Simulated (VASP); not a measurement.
# LiCa4F8 (a cell with a defect) in VASP: notebook, part 2 of 3

VASP 6.6.1.

**3. Single point, PBE**

Contents of INCAR:

```
SYSTEM = LiCa4F8
PREC = Accurate
ENCUT = 520
EDIFF = 1E-7
ISMEAR = -1
SIGMA = 0.05
LREAL = .False.
LASPH = .True.
NELM = 100
ALGO = Normal
ISIF = 2
LWAVE = .False.
LCHARG = .True.
GGA = PE
LELF = .True.
LVHAR = .True.
NELECT = 98.0
NBANDS = 62
```

Contents of KPOINTS:

```
regular mesh
0
Gamma
  2 2 2
  0 0 0
```

Contents of POSCAR:

```
LiCa4F8
1.0
    5.2991000000      0.0000000000      0.0000000000
    0.0000000000      5.2991000000      0.0000000000
    0.0000000000      0.0000000000      5.2991000000
Ca F Li
4 8 1
Direct
   -0.0470079825      0.0084542658     -0.0909965843
    0.4562284161      0.5144835916     -0.1290030383
    0.4839123625      0.0120586515      0.4030684456
    0.0024155045      0.5487158197      0.3993130909
    0.2393614010      0.2699515012      0.1053952558
    0.7092713857      0.7507501274      0.6723405861
    0.7594308467      0.7518446529      0.1711422694
    0.2603649676      0.2491366458      0.6258609953
    0.7611669906      0.2710837689      0.5942141118
    0.2425883641      0.7826989489      0.1387782831
    0.2109980940      0.7891151328      0.6550357608
    0.6588477289      0.2747447680      0.1241342870
    0.5268064388      0.5346756996      0.3159027005
```

Potentials or basis: VASP PAW PBE potentials, release 64 (Ca_sv, F, Li_sv).

Launch:

```sh
> cat potpaw_PBE.64/Ca_sv/POTCAR potpaw_PBE.64/F/POTCAR potpaw_PBE.64/Li_sv/POTCAR > POTCAR
> mpirun -np 1 vasp_std > vasp.out
```

OUTCAR:

```text
SYSTEM = LiCa4F8
   PREC = Accurate
   ENCUT = 520
   EDIFF = 1E-7
   ISMEAR = -1
   LREAL = .False.
   LASPH = .True.
   NELM = 100
   ISIF = 2
   GGA = PE
   NELECT = 98.0

 ion  position               nearest neighbor table
   1  0.953  0.008  0.909-   7 2.20  11 2.24   6 2.26  10 2.30   5 2.30  12 2.39   9 2.40
   2  0.456  0.514  0.871-   6 2.12   5 2.13  12 2.14   8 2.18  11 2.26  10 2.31  13 2.39   9 2.53

   3  0.484  0.012  0.403-   8 2.09  12 2.23   9 2.25  10 2.25  11 2.30   6 2.32   7 2.35   5 2.46
                            13 2.58  13 2.82
   4  0.002  0.549  0.399-   7 2.07  11 2.16   9 2.21  10 2.25   6 2.38   8 2.41   5 2.49  13 2.56
                            13 2.81
   5  0.239  0.270  0.105-   2 2.13   1 2.30   3 2.46   4 2.49
   6  0.709  0.751  0.672-   2 2.12   1 2.26   3 2.32   4 2.38
   7  0.759  0.752  0.171-  13 1.85   4 2.07   1 2.20   3 2.35
   8  0.260  0.249  0.626-   3 2.09   2 2.18   4 2.41
   9  0.761  0.271  0.594-   4 2.21   3 2.25   1 2.40   2 2.53
  10  0.243  0.783  0.139-  13 2.21   4 2.25   3 2.25   1 2.30   2 2.31
  11  0.211  0.789  0.655-   4 2.16   1 2.24   2 2.26   3 2.30
  12  0.659  0.275  0.124-  13 1.85   2 2.14   3 2.23   1 2.39
  13  0.527  0.535  0.316-  12 1.85   7 1.85  10 2.21   2 2.39   4 2.56   3 2.58   4 2.81   3 2.82

  LATTYP: Found a simple cubic cell.
 ALAT       =     5.2991000000

  Lattice vectors:

 A1 = (   5.2991000000,   0.0000000000,   0.0000000000)
 A2 = (   0.0000000000,   5.2991000000,   0.0000000000)
 A3 = (   0.0000000000,   0.0000000000,   5.2991000000)

Analysis of symmetry for initial positions (statically):
=====================================================================
 Subroutine PRICEL returns:
 Original cell was already a primitive cell.

 Routine SETGRP: Setting up the symmetry group for a
 simple cubic supercell.

 Subroutine GETGRP returns: Found  1 space group operations
[... 153 lines left out ...]
 non-spin polarized calculation
  energy-cutoff  :      520.00
  volume of cell :      148.80
 maximum number of plane-waves:      4032
 NGX is ok and might be reduce to    40
   NGX = 19   NGY = 19   NGZ = 19

 number of electron      97.9999971 magnetization

 Free energy of the ion-electron system (eV)
  ---------------------------------------------------
  ext. energy  EPLUGINS =         0.00000000
  ---------------------------------------------------
  free energy    TOTEN  =       -72.99563087 eV

  energy without entropy =      -72.99563087  energy(sigma->0) =      -72.99563087

 E-fermi :   1.7011     XC(G=0): -10.2092

 val. band max:        0.4777944513   @ k =   0.0000   0.0000   0.0000
 cond. band min:       7.3762806085   @ k =   0.0000   0.0000   0.0000
 fundamental gap:      6.8984861572
 Fermi energy:         1.7011491900

 k-point     1 :       0.0000    0.0000    0.0000
  band No.  band energies     occupation
      1     -43.4333      2.00000
      2     -35.6223      2.00000
      3     -35.4764      2.00000
      4     -35.3442      2.00000
      5     -35.2128      2.00000
      6     -21.2994      2.00000
[... 501 lines left out ...]
     60      10.2492      0.00000
     61      10.3883      0.00000
 [bands above 61 left out]

------------------------ aborting loop because EDIFF is reached ----------------------------------------

  FORCE on cell =-STRESS in cart. coord.  units (eV):
  Direction    XX          YY          ZZ          XY          YZ          ZX
  --------------------------------------------------------------------------------------
  -------------------------------------------------------------------------------------
  Total       12.6651114      9.5752538     11.0740133      1.8178812     -1.9302695      0.3194921
  in kB      136.3682450    103.0990182    119.2365165     19.5735560    -20.7836678      3.4400471
  external PRESSURE =     119.5679266 kB  Pullay stress =       0.0000000 kB

 VOLUME and BASIS-vectors are now :
 -----------------------------------------------------------------------------
  energy-cutoff  :      520.00
  volume of cell :      148.80
      direct lattice vectors                 reciprocal lattice vectors
     5.299100000  0.000000000  0.000000000     0.188711291  0.000000000  0.000000000
     0.000000000  5.299100000  0.000000000     0.000000000  0.188711291  0.000000000
     0.000000000  0.000000000  5.299100000     0.000000000  0.000000000  0.188711291

 POSITION                                       TOTAL-FORCE (eV/Angst)
 -----------------------------------------------------------------------------------
      5.05000      0.04480      4.81690         0.543534      1.379784     -0.538906
      2.41760      2.72630      4.61550        -0.189683     -0.094920     -0.945618
      2.56430      0.06390      2.13590         0.099629      0.439139     -0.252890
      0.01280      2.90770      2.11600         0.844639     -1.887247      0.602757
      1.26840      1.43050      0.55850        -2.029981      0.212683      1.422182
      3.75850      3.97830      3.56280         0.330728      0.465994     -1.155328
      4.02430      3.98410      0.90690        -1.671669      0.338506     -0.302978
      1.37970      1.32020      3.31650        -0.678010      1.366661     -0.274160
      4.03350      1.43650      3.14880        -0.381462      0.000489      0.477740
      1.28550      4.14760      0.73540         0.788004     -0.766937      0.526908
      1.11810      4.18160      3.47110         0.284749     -0.587647     -0.408229
      3.49130      1.45590      0.65780         2.194363     -0.169260      0.316231
      2.79160      2.83330      1.67400        -0.134841     -0.697246      0.532292
 -----------------------------------------------------------------------------------
    total drift:                               -0.001087     -0.000605      0.000749

  FREE ENERGIE OF THE ION-ELECTRON SYSTEM (eV)
  ---------------------------------------------------
  free  energy   TOTEN  =       -72.9956308707 eV

  energy  without entropy=      -72.9956308707  energy(sigma->0) =      -72.99563087
```

It took 55 s on 1 thread of Intel Xeon 6975P-C (Granite Rapids), shared host; peak memory 0.26 GiB.

Results:

| Item | Value |
| --- | --- |
| Free energy | -72.9956 eV |
| Largest force | 2.488 eV/Å |
| Band gap on the k mesh | 6.90 eV, direct |

Forces in eV/Å, atoms in the order of the input:
```
Ca   0.544  1.380 -0.539
Ca  -0.190 -0.095 -0.946
Ca   0.100  0.439 -0.253
Ca   0.845 -1.887  0.603
F   -2.030  0.213  1.422
F    0.331  0.466 -1.155
F   -1.672  0.339 -0.303
F   -0.678  1.367 -0.274
F   -0.381  0.000  0.478
F    0.788 -0.767  0.527
F    0.285 -0.588 -0.408
F    2.194 -0.169  0.316
Li  -0.135 -0.697  0.532
```

Levels at points of the mesh, in eV from the valence-band top:
| k point | band 47 | band 48 | band 49 | band 50 | band 51 | band 52 |
| --- | --- | --- | --- | --- | --- | --- |
| (0.00, 0.00, 0.00) | -0.48 | -0.32 | 0.00 | 6.90 | 7.70 | 7.95 |
| (0.50, 0.00, 0.00) | -0.59 | -0.48 | -0.33 | 7.17 | 8.24 | 8.50 |
| (0.00, 0.50, 0.00) | -0.46 | -0.31 | -0.02 | 7.49 | 8.35 | 8.40 |
| (0.00, 0.00, 0.50) | -0.61 | -0.44 | 0.00 | 7.12 | 8.35 | 8.46 |
| (0.50, 0.50, 0.00) | -0.75 | -0.49 | -0.34 | 7.50 | 8.48 | 8.59 |
| (0.00, 0.50, 0.50) | -0.95 | -0.43 | -0.02 | 7.45 | 8.45 | 8.62 |
| (0.50, 0.00, 0.50) | -0.74 | -0.67 | -0.45 | 7.37 | 8.26 | 8.66 |
| (0.50, 0.50, 0.50) | -1.14 | -1.03 | -0.48 | 7.80 | 8.27 | 8.63 |

Caveat: the k mesh is coarse (spacing up to 0.59 Å⁻¹), so the values aren't converged; the cell carries a net charge on a neutralising background, which shifts energy and pressure; the cell is charged against a uniform background, so pressure and absolute levels hang on convention; the cutoff is under 1.25 times the usual one of these potentials, so pressure, stress and relaxed cells hold a basis-set (Pulay) error.

**4. Single point, PBE**

Contents of INCAR:

```
SYSTEM = LiCa4F8
ALGO = Normal ; EDIFF = 1E-6
ENCUT = 520 ; GGA = PE
ISIF = 2 ; ISMEAR = -1
LASPH = .True. ; LCHARG = .False.
LREAL = .False. ; LWAVE = .False.
NBANDS = 62 ; NELECT = 98.0
NELM = 100 ; PREC = Accurate
SIGMA = 0.05
```

Contents of KPOINTS:

```
k-points
0
Gamma
  2 2 2
  0 0 0
```

Contents of POSCAR:

```
LiCa4F8
1.0
    5.2991000000      0.0000000000      0.0000000000
    0.0000000000      5.2991000000      0.0000000000
    0.0000000000      0.0000000000      5.2991000000
Ca F Li
4 8 1
Direct
    0.0042648752     -0.0158328773     -0.1309467645
    0.4913475873      0.5186729822     -0.0951482327
    0.4674756091      0.0280424978      0.3712894642
   -0.0666150856      0.5239568983      0.3930290049
    0.2580815610      0.3454548886      0.1491951463
    0.7021758412      0.7640354022      0.6282764998
    0.6752844823      0.7144986885      0.1562718197
    0.2555150875      0.3225453379      0.5980072088
    0.7969277802      0.2535336189      0.6512615350
    0.1891075843      0.8097412768      0.1605555660
    0.2283784039      0.7618274801      0.6514879885
    0.7646770206      0.2266233889      0.1344379234
    0.4444717027      0.5400351003      0.4545111434
```

Potentials or basis: VASP PAW PBE potentials, release 64 (Ca_sv, F, Li_sv).

Launch:

```sh
> cat potpaw_PBE.64/Ca_sv/POTCAR potpaw_PBE.64/F/POTCAR potpaw_PBE.64/Li_sv/POTCAR > POTCAR
> mpirun -np 1 vasp_std > vasp.out
```

OUTCAR:

```text
SYSTEM = LiCa4F8
   EDIFF = 1E-6
   ENCUT = 520
   GGA = PE
   ISIF = 2
   ISMEAR = -1
   LASPH = .True.
   LREAL = .False.
   NELECT = 98.0
   NELM = 100
   PREC = Accurate

 ion  position               nearest neighbor table
   1  0.004  0.984  0.869-  11 2.03  10 2.05   9 2.14  12 2.29   6 2.36
   2  0.491  0.519  0.905-   7 1.95   5 2.01   6 2.26   8 2.30  11 2.32  13 2.40  12 2.44   9 2.53

   3  0.467  0.028  0.371-  10 2.18   8 2.27  12 2.27   7 2.30   6 2.31   5 2.33  11 2.41  13 2.63
                            13 2.75
   4  0.933  0.524  0.393-   9 2.11   7 2.11   6 2.16  12 2.27   8 2.29   5 2.35  10 2.38  11 2.43
                            13 2.61  13 2.73
   5  0.258  0.345  0.149-   2 2.01  13 2.16   3 2.33   4 2.35
   6  0.702  0.764  0.628-  13 2.03   4 2.16   2 2.26   3 2.31   1 2.36
   7  0.675  0.714  0.156-   2 1.95   4 2.11  13 2.20   3 2.30
   8  0.256  0.323  0.598-  13 1.71   3 2.27   4 2.29   2 2.30
   9  0.797  0.254  0.651-   4 2.11   1 2.14   2 2.53
  10  0.189  0.810  0.161-   1 2.05   3 2.18   4 2.38
  11  0.228  0.762  0.651-  13 1.94   1 2.03   2 2.32   3 2.41   4 2.43
  12  0.765  0.227  0.134-   4 2.27   3 2.27   1 2.29   2 2.44
  13  0.444  0.540  0.455-   8 1.71  11 1.94   6 2.03   5 2.16   7 2.20   2 2.40   4 2.61   3 2.63
                             4 2.73   3 2.75

  LATTYP: Found a simple cubic cell.
 ALAT       =     5.2991000000

  Lattice vectors:

 A1 = (   5.2991000000,   0.0000000000,   0.0000000000)
 A2 = (   0.0000000000,   5.2991000000,   0.0000000000)
 A3 = (   0.0000000000,   0.0000000000,   5.2991000000)

Analysis of symmetry for initial positions (statically):
=====================================================================
 Subroutine PRICEL returns:
 Original cell was already a primitive cell.

 Routine SETGRP: Setting up the symmetry group for a
 simple cubic supercell.

 Subroutine GETGRP returns: Found  1 space group operations
 (whereof  1 operations were pure point group operations)
 out of a pool of 48 trial point group operations.

The static configuration has the point symmetry C_1 .

Analysis of symmetry for dynamics (positions and initial velocities):
=====================================================================
 Subroutine PRICEL returns:
 Original cell was already a primitive cell.

 Routine SETGRP: Setting up the symmetry group for a
 simple cubic supercell.

 Subroutine GETGRP returns: Found  1 space group operations
 (whereof  1 operations were pure point group operations)
 out of a pool of 48 trial point group operations.

The dynamic configuration has the point symmetry C_1 .

 Subroutine INISYM returns: Found  1 space group operations
 (whereof  1 operations are pure point group operations),
 and found     1 'primitive' translations

----------------------------------------------------------------------------------------

                                     Primitive cell

  volume of cell :     148.8012

  direct lattice vectors                    reciprocal lattice vectors
     5.299100000  0.000000000  0.000000000     0.188711291  0.000000000  0.000000000
     0.000000000  5.299100000  0.000000000     0.000000000  0.188711291  0.000000000
[... 68 lines left out ...]
  0.500000  0.500000  0.000000      1.000000
  0.000000  0.500000  0.500000      1.000000
  0.500000  0.000000  0.500000      1.000000
  0.500000  0.500000  0.500000      1.000000
   k-points           NKPTS =      8   k-points in BZ     NKDIM =      8   number of bands    NBANDS=     62
   number of dos      NEDOS =    301   number of ions     NIONS =     13
   total plane-waves  NPLWV =  64000
   dimension x,y,z NGX =    40 NGY =   40 NGZ =   40
   dimension x,y,z NGXF=    80 NGYF=   80 NGZF=   80
   ions per type =               4   8   1
   NGX,Y,Z   is equivalent  to a cutoff of  12.55, 12.55, 12.55 a.u.
   NGXF,Y,Z  is equivalent  to a cutoff of  25.10, 25.10, 25.10 a.u.
 SYSTEM =  LiCa4F8
   PREC   = accura    normal or accurate (medium, high low for compatibility)
   ISTART =      0    job   : 0-new  1-cont  2-samecut
   ICHARG =      2    charge: 1-file 2-atom 10-const
   ISPIN  =      1    spin polarized calculation?
   LNONCOLLINEAR =      F non collinear calculations
   LSORBIT =      F    spin-orbit coupling
   LASPH  =      T    aspherical Exc in radial PAW
   ENCUT  =  520.0 eV  38.22 Ry    6.18 a.u.   9.85  9.85  9.85*2*pi/ulx,y,z
   NELM   =    100;   NELMIN=  2; NELMDL= -5     # of ELM steps
   EDIFF  = 0.1E-05   stopping-criterion for ELM
[... 8 lines left out ...]
   TEBEG  =    0.0;   TEEND  =   0.0 temperature during run
   PSTRESS=    0.0 pullay stress
   NELECT =      98.0000    total number of electrons
   NUPDOWN=      -1.0000    fix difference up-down
   EMIN   =  10.00;   EMAX   =-10.00  energy-range for DOS
   EFERMI =   0.00;   METHOD = LEGACY
   ISMEAR =    -1;   SIGMA  =   0.05  broadening in eV -4-tet -1-fermi 0-gaus
   EFERMI_NEDOS =   21; number of points for ismear=-14 and -15
   IALGO  =     38    algorithm
   IMIX   =      4    mixing-type and parameters
     AMIX     =   0.40;   BMIX     =  1.00
     AMIX_MAG =   1.60;   BMIX_MAG =  1.00
  volume/ion in A,a.u.               =      11.45        77.24
  Fermi-wavevector in a.u.,A,eV,Ry     =   1.424344  2.691619 27.602880  2.028754
  Thomas-Fermi vector in A             =   2.544845
   LORBIT       =      0    0 simple, 1 ext, 2 COOP (PROOUT), +10 PAW based schemes
   GGA     = PE    functional components
   LHFCALC =     F    Hartree Fock is set to
   AEXX    =    0.0000 exact exchange contribution
   IVDW    =     0    specifies the selected vdW correction
   LEPSILON=     F    determine dielectric tensor
   LRPA    =     F    only Hartree local field effects (RPA)
 non-spin polarized calculation
  energy-cutoff  :      520.00
  volume of cell :      148.80
 maximum number of plane-waves:      4032
 NGX is ok and might be reduce to    40
   NGX = 19   NGY = 19   NGZ = 19

 number of electron      97.9999974 magnetization

 Free energy of the ion-electron system (eV)
  ---------------------------------------------------
  ext. energy  EPLUGINS =         0.00000000
  ---------------------------------------------------
  free energy    TOTEN  =       -72.42920456 eV

  energy without entropy =      -72.42920456  energy(sigma->0) =      -72.42920456

 E-fermi :   1.4128     XC(G=0): -10.1799

 val. band max:        0.1856265989   @ k =   0.0000   0.0000   0.0000
 cond. band min:       7.4467310754   @ k =   0.0000   0.0000   0.0000
 fundamental gap:      7.2611044765
 Fermi energy:         1.4128248403

 k-point     1 :       0.0000    0.0000    0.0000
  band No.  band energies     occupation
      1     -42.8186      2.00000
      2     -35.7924      2.00000
      3     -35.3062      2.00000
      4     -35.2470      2.00000
      5     -35.1833      2.00000
      6     -21.4580      2.00000
[... 501 lines left out ...]
     60      10.3461      0.00000
     61      10.5439      0.00000
 [bands above 61 left out]

------------------------ aborting loop because EDIFF is reached ----------------------------------------

  FORCE on cell =-STRESS in cart. coord.  units (eV):
  Direction    XX          YY          ZZ          XY          YZ          ZX
  --------------------------------------------------------------------------------------
  -------------------------------------------------------------------------------------
  Total       12.0005482     13.4565374     17.5326365     -0.2895627     -0.7925842      0.7802890
  in kB      129.2127362    144.8897152    188.7780374     -3.1177897     -8.5339417      8.4015554
  external PRESSURE =     154.2934962 kB  Pullay stress =       0.0000000 kB

 VOLUME and BASIS-vectors are now :
 -----------------------------------------------------------------------------
  energy-cutoff  :      520.00
  volume of cell :      148.80
      direct lattice vectors                 reciprocal lattice vectors
     5.299100000  0.000000000  0.000000000     0.188711291  0.000000000  0.000000000
     0.000000000  5.299100000  0.000000000     0.000000000  0.188711291  0.000000000
     0.000000000  0.000000000  5.299100000     0.000000000  0.000000000  0.188711291

 POSITION                                       TOTAL-FORCE (eV/Angst)
 -----------------------------------------------------------------------------------
      0.02260      5.21520      4.60520        -1.687546      2.069338      0.490499
      2.60370      2.74850      4.79490        -0.263698     -1.478259     -1.985294
      2.47720      0.14860      1.96750         0.433466      0.695672      0.197981
      4.94610      2.77650      2.08270         2.513008     -0.597281     -0.700825
      1.36760      1.83060      0.79060        -0.672768     -1.304501      0.713830
      3.72090      4.04870      3.32930        -0.240236      0.098393      0.297894
      3.57840      3.78620      0.82810         0.716295      1.982163      1.328027
      1.35400      1.70920      3.16890         0.577184     -1.574915      1.032670
      4.22300      1.34350      3.45110        -2.058481      0.347172     -0.266391
      1.00210      4.29090      0.85080         0.635015     -0.642105      0.943337
      1.21020      4.03700      3.45230         0.993993     -0.263410     -1.250224
      4.05210      1.20090      0.71240        -0.645866      0.072591      0.306587
      2.35530      2.86170      2.40850        -0.300366      0.595142     -1.108092
 -----------------------------------------------------------------------------------
    total drift:                                0.001449      0.001128     -0.000660

  FREE ENERGIE OF THE ION-ELECTRON SYSTEM (eV)
  ---------------------------------------------------
  free  energy   TOTEN  =       -72.4292045636 eV

  energy  without entropy=      -72.4292045636  energy(sigma->0) =      -72.42920456
```

Run time: 43 s. Hardware: 1 thread of Intel Xeon 6975P-C (Granite Rapids), shared host; peak memory 0.25 GiB.

What came out:

```yaml
Free_energy: -72.4292 eV
Largest_force: 2.715 eV/Å
Band_gap_on_the_k_mesh: 7.26 eV, direct
```

Forces on the atoms (eV/Å):
```
Ca  -1.688  2.069  0.490
Ca  -0.264 -1.478 -1.985
Ca   0.433  0.696  0.198
Ca   2.513 -0.597 -0.701
F   -0.673 -1.305  0.714
F   -0.240  0.098  0.298
F    0.716  1.982  1.328
F    0.577 -1.575  1.033
F   -2.058  0.347 -0.266
F    0.635 -0.642  0.943
F    0.994 -0.263 -1.250
F   -0.646  0.073  0.307
Li  -0.300  0.595 -1.108
```

Caveat: the k mesh is coarse (spacing up to 0.59 Å⁻¹), so the values aren't converged; the cell carries a net charge on a neutralising background, which shifts energy and pressure; the cell is charged against a uniform background, so pressure and absolute levels hang on convention; the cutoff is under 1.25 times the usual one of these potentials, so pressure, stress and relaxed cells hold a basis-set (Pulay) error.

[end of part 2 of 3]
